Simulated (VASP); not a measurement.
# Cu3Pd (Pm-3m) in VASP: a series of runs, part 2 of 2

VASP 6.6.1.

### 3 Single point, PBEsol

This run uses another cell than the first one, of 11.46 Å³/atom, 1.033 times its volume.

INCAR reads:

```
PREC = Accurate
ENCUT = 520
EDIFF = 1E-7
ISMEAR = 0
SIGMA = 0.1
LREAL = F
LASPH = T
NELM = 60
ALGO = Normal
ISIF = 2
LWAVE = F
LCHARG = F
GGA = PS
NBANDS = 30
```

KPOINTS reads:

```
Automatic mesh
0
Gamma
  12 12 12
```

POSCAR reads:

```
Cu3Pd
1.0
    3.5791930584      0.0000000000      0.0000000000
    0.0000000000      3.5791930584      0.0000000000
    0.0000000000      0.0000000000      3.5791930584
Cu Pd
3 1
Direct
    0.0000000000      0.5000000000      0.5000000000
    0.5000000000      0.0000000000      0.5000000000
    0.5000000000      0.5000000000      0.0000000000
    0.0000000000      0.0000000000      0.0000000000
```

Potentials or basis: VASP PAW PBE potentials, release 64 (Cu, Pd).

Started as:

```
> cat potpaw_PBE.64/Cu/POTCAR potpaw_PBE.64/Pd/POTCAR > POTCAR
> mpirun -np 1 vasp_std > vasp.out
```

OUTCAR:

```text
PREC = Accurate
   ENCUT = 520
   EDIFF = 1E-7
   ISMEAR = 0
   LREAL = F
   LASPH = T
   NELM = 60
   ISIF = 2
   GGA = PS

 ion  position               nearest neighbor table
   1  0.000  0.500  0.500-   2 2.53   3 2.53   4 2.53   3 2.53   4 2.53   2 2.53   4 2.53   4 2.53
                             2 2.53   3 2.53   3 2.53   2 2.53
   2  0.500  0.000  0.500-   1 2.53   3 2.53   4 2.53   3 2.53   4 2.53   1 2.53   3 2.53   3 2.53
                             1 2.53   4 2.53   4 2.53   1 2.53
   3  0.500  0.500  0.000-   1 2.53   2 2.53   4 2.53   1 2.53   2 2.53   2 2.53   4 2.53   2 2.53
                             1 2.53   4 2.53   1 2.53   4 2.53
   4  0.000  0.000  0.000-   1 2.53   2 2.53   3 2.53   1 2.53   2 2.53   1 2.53   3 2.53   1 2.53
                             2 2.53   3 2.53   2 2.53   3 2.53

  LATTYP: Found a simple cubic cell.
 ALAT       =     3.5791930584

  Lattice vectors:

 A1 = (   3.5791930584,   0.0000000000,   0.0000000000)
 A2 = (   0.0000000000,   3.5791930584,   0.0000000000)
 A3 = (   0.0000000000,   0.0000000000,   3.5791930584)

Analysis of symmetry for initial positions (statically):
[... 174 lines left out ...]
  ---------------------------------------------------
  free energy    TOTEN  =       -19.16436459 eV

  energy without entropy =      -19.15860835  energy(sigma->0) =      -19.16148647

 E-fermi :   9.1862     XC(G=0): -13.5776

 val. band max:        9.1851497175   @ k =   0.5000   0.5000   0.2500
 cond. band min:       9.1935904019   @ k =   0.4167   0.3333   0.0833
 fundamental gap:      0.0084406844
 Fermi energy:         9.1862158464

 k-point     1 :       0.0000    0.0000    0.0000
  band No.  band energies     occupation
      1      -0.1531      2.00000
      2       3.3921      2.00000
      3       3.3921      2.00000
      4       4.2318      2.00000
      5       4.2318      2.00000
      6       4.2318      2.00000
[... 781 lines left out ...]
     29      21.8228      0.00000
     30      22.7072      0.00000

 [... further k-points ...]
[... 5 lines left out ...]
  --------------------------------------------------------------------------------------
  -------------------------------------------------------------------------------------
  Total        3.8343704      3.8343704      3.8343704     -0.0000000     -0.0000000      0.0000000
  in kB      133.9828702    133.9828702    133.9828702     -0.0000000     -0.0000000      0.0000000
  external PRESSURE =     133.9828702 kB  Pullay stress =       0.0000000 kB

 VOLUME and BASIS-vectors are now :
 -----------------------------------------------------------------------------
  energy-cutoff  :      520.00
  volume of cell :       45.85
      direct lattice vectors                 reciprocal lattice vectors
     3.579193058  0.000000000  0.000000000     0.279392585  0.000000000  0.000000000
     0.000000000  3.579193058  0.000000000     0.000000000  0.279392585  0.000000000
     0.000000000  0.000000000  3.579193058     0.000000000  0.000000000  0.279392585

 POSITION                                       TOTAL-FORCE (eV/Angst)
 -----------------------------------------------------------------------------------
      0.00000      1.78960      1.78960         0.000000      0.000000      0.000000
      1.78960      0.00000      1.78960         0.000000      0.000000      0.000000
      1.78960      1.78960      0.00000         0.000000      0.000000      0.000000
      0.00000      0.00000      0.00000         0.000000      0.000000      0.000000
 -----------------------------------------------------------------------------------
    total drift:                                0.000000      0.000000      0.000000

  FREE ENERGIE OF THE ION-ELECTRON SYSTEM (eV)
  ---------------------------------------------------
  free  energy   TOTEN  =       -19.1643645870 eV

  energy  without entropy=      -19.1586083530  energy(sigma->0) =      -19.16148647
```

OSZICAR:

```text
N       E                     dE             d eps       ncg     rms          rms(c)
DAV:   1     0.340167296054E+03    0.34017E+03   -0.18959E+04  5432   0.235E+03
DAV:   2     0.825188866974E+01   -0.33192E+03   -0.31457E+03  5058   0.402E+02
DAV:   3    -0.222264224797E+02   -0.30478E+02   -0.28889E+02  5660   0.154E+02
DAV:   4    -0.230417985162E+02   -0.81538E+00   -0.81355E+00  7080   0.306E+01
DAV:   5    -0.230609803367E+02   -0.19182E-01   -0.19180E-01  7726   0.348E+00    0.201E+01
DAV:   6    -0.227687038745E+02    0.29228E+00   -0.36594E+01  5658   0.170E+02    0.134E+01
DAV:   7    -0.193357623194E+02    0.34329E+01   -0.20205E+01  6482   0.979E+01    0.353E+00
DAV:   8    -0.191955368381E+02    0.14023E+00   -0.72953E-01  7154   0.102E+01    0.199E+00
DAV:   9    -0.191681218002E+02    0.27415E-01   -0.94153E-02  7926   0.371E+00    0.561E-01
DAV:  10    -0.191647649509E+02    0.33568E-02   -0.20261E-02  6588   0.169E+00    0.196E-01
DAV:  11    -0.191644348435E+02    0.33011E-03   -0.95991E-04  7304   0.666E-01    0.859E-02
DAV:  12    -0.191643759577E+02    0.58886E-04   -0.47988E-04  8478   0.321E-01    0.328E-02
DAV:  13    -0.191643669140E+02    0.90438E-05   -0.48669E-05  6320   0.764E-02    0.145E-02
DAV:  14    -0.191643643661E+02    0.25479E-05   -0.70029E-06  8740   0.577E-02    0.757E-03
DAV:  15    -0.191643646317E+02   -0.26564E-06   -0.24446E-06  6662   0.193E-02    0.128E-03
DAV:  16    -0.191643645870E+02    0.44759E-07   -0.38613E-08  3312   0.277E-03
   1 F= -.19164365E+02 E0= -.19161486E+02  d E =-.575623E-02
```

stdout:

```text
POSCAR found type information on POSCAR CuPd
 POSCAR found :  2 types and       4 ions
 scaLAPACK will be used
 -----------------------------------------------------------------------------
|                                                                             |
|                                                                             |
|     You enforced a specific xc type in the INCAR file but a different       |
|     I HOPE YOU KNOW WHAT YOU ARE DOING!                                     |
|                                                                             |
 -----------------------------------------------------------------------------

 LDA part: xc-table for (Slater+PW92), standard interpolation
 POSCAR, INCAR and KPOINTS ok, starting setup
 FFT: planning ... GRIDC
 FFT: planning ... GRID_SOFT
 FFT: planning ... GRID
 WAVECAR not read
 entering main loop
```

Run time: 88 s. Hardware: 1 thread of Intel Xeon Platinum 8375C at 2.90GHz (Ice Lake), shared host; peak memory 0.23 GiB.

Results:

| Quantity | Value |
| --- | --- |
| Free energy | -19.1644 eV |
| Pressure | 13.4 GPa |
| Band gap on the k mesh | none (metal or under the smearing width) |

Caveat: the PAW data sets were made with another functional, which shifts forces and pressure a little.

### 4 Single point, PBEsol

This run uses another cell than the first one, of 11.83 Å³/atom, 1.066 times its volume.

INCAR reads:

```
SYSTEM = Cu3Pd
PREC = Accurate
ENCUT = 520
EDIFF = 1E-6
ISMEAR = 0
SIGMA = 0.1
LREAL = .False.
LASPH = .True.
NELM = 100
ALGO = Normal
ISIF = 2
LWAVE = .False.
LCHARG = .False.
GGA = PS
NBANDS = 30
```

KPOINTS reads:

```
regular mesh
0
Gamma
  12 12 12
  0 0 0
```

POSCAR reads:

```
Cu3Pd
1.0
    3.6168715437      0.0000000000      0.0000000000
    0.0000000000      3.6168715437      0.0000000000
    0.0000000000      0.0000000000      3.6168715437
Cu Pd
3 1
Direct
    0.0000000000      0.5000000000      0.5000000000
    0.5000000000      0.0000000000      0.5000000000
    0.5000000000      0.5000000000      0.0000000000
    0.0000000000      0.0000000000      0.0000000000
```

Started as:

```
> cat potpaw_PBE.64/Cu/POTCAR potpaw_PBE.64/Pd/POTCAR > POTCAR
> mpirun -np 1 vasp_std > vasp.out
```

It took 82 s on 1 thread of Intel Xeon Platinum 8375C at 2.90GHz (Ice Lake), shared host; peak memory 0.23 GiB.

Results (log left out):

```yaml
Free_energy: -19.2542 eV
Pressure: 6.3 GPa
Band_gap_on_the_k_mesh: none (metal or under the smearing width)
```

Levels at points of the mesh, in eV from the Fermi level:
| k point | band 18 | band 19 | band 20 | band 21 | band 22 | band 23 | band 24 | band 25 |
| --- | --- | --- | --- | --- | --- | --- | --- | --- |
| (0.00, 0.00, 0.00) | -0.84 | -0.38 | -0.38 | -0.38 | 2.05 | 2.05 | 2.05 | 8.68 |
| (0.50, 0.00, 0.00) | -1.68 | -1.58 | -1.23 | -1.22 | -0.40 | 7.23 | 7.23 | 7.46 |
| (0.50, 0.50, 0.00) | -1.95 | -1.67 | -1.67 | 0.07 | 0.07 | 1.22 | 1.35 | 9.64 |
| (0.50, 0.50, 0.50) | -0.90 | -0.90 | -0.75 | -0.75 | -0.29 | -0.29 | -0.29 | 5.29 |

Caveat: the PAW data sets were made with another functional, which shifts forces and pressure a little.

### 5 The runs side by side

| cell | gap on the mesh (eV) | pressure (GPa) |
| --- | --- | --- |
| Pm-3m, 11.1 Å³/atom | none | 21.9 |
| Pm-3m, 11.46 Å³/atom | none | 13.4 |
| Pm-3m, 11.83 Å³/atom | none | 6.3 |

Alike in all rows: task single point; level PBEsol; potentials or basis VASP PAW PBE potentials, release 64 (Cu, Pd); no spin polarisation; k mesh 12 × 12 × 12; cutoff (eV) 520; smearing gaussian 0.1 eV.

Every run on the cell as given and a fine mesh finds a metal.

Caveats: the PAW data sets were made with another functional, which shifts forces and pressure a little (some runs); so large a pressure means that the cell lies far from this level's equilibrium, or that cutoff or potentials fall short (some runs); the potentials were made for another functional, which shifts forces and pressure (some runs).

Absolute energies hang on the potentials; compare differences alone.
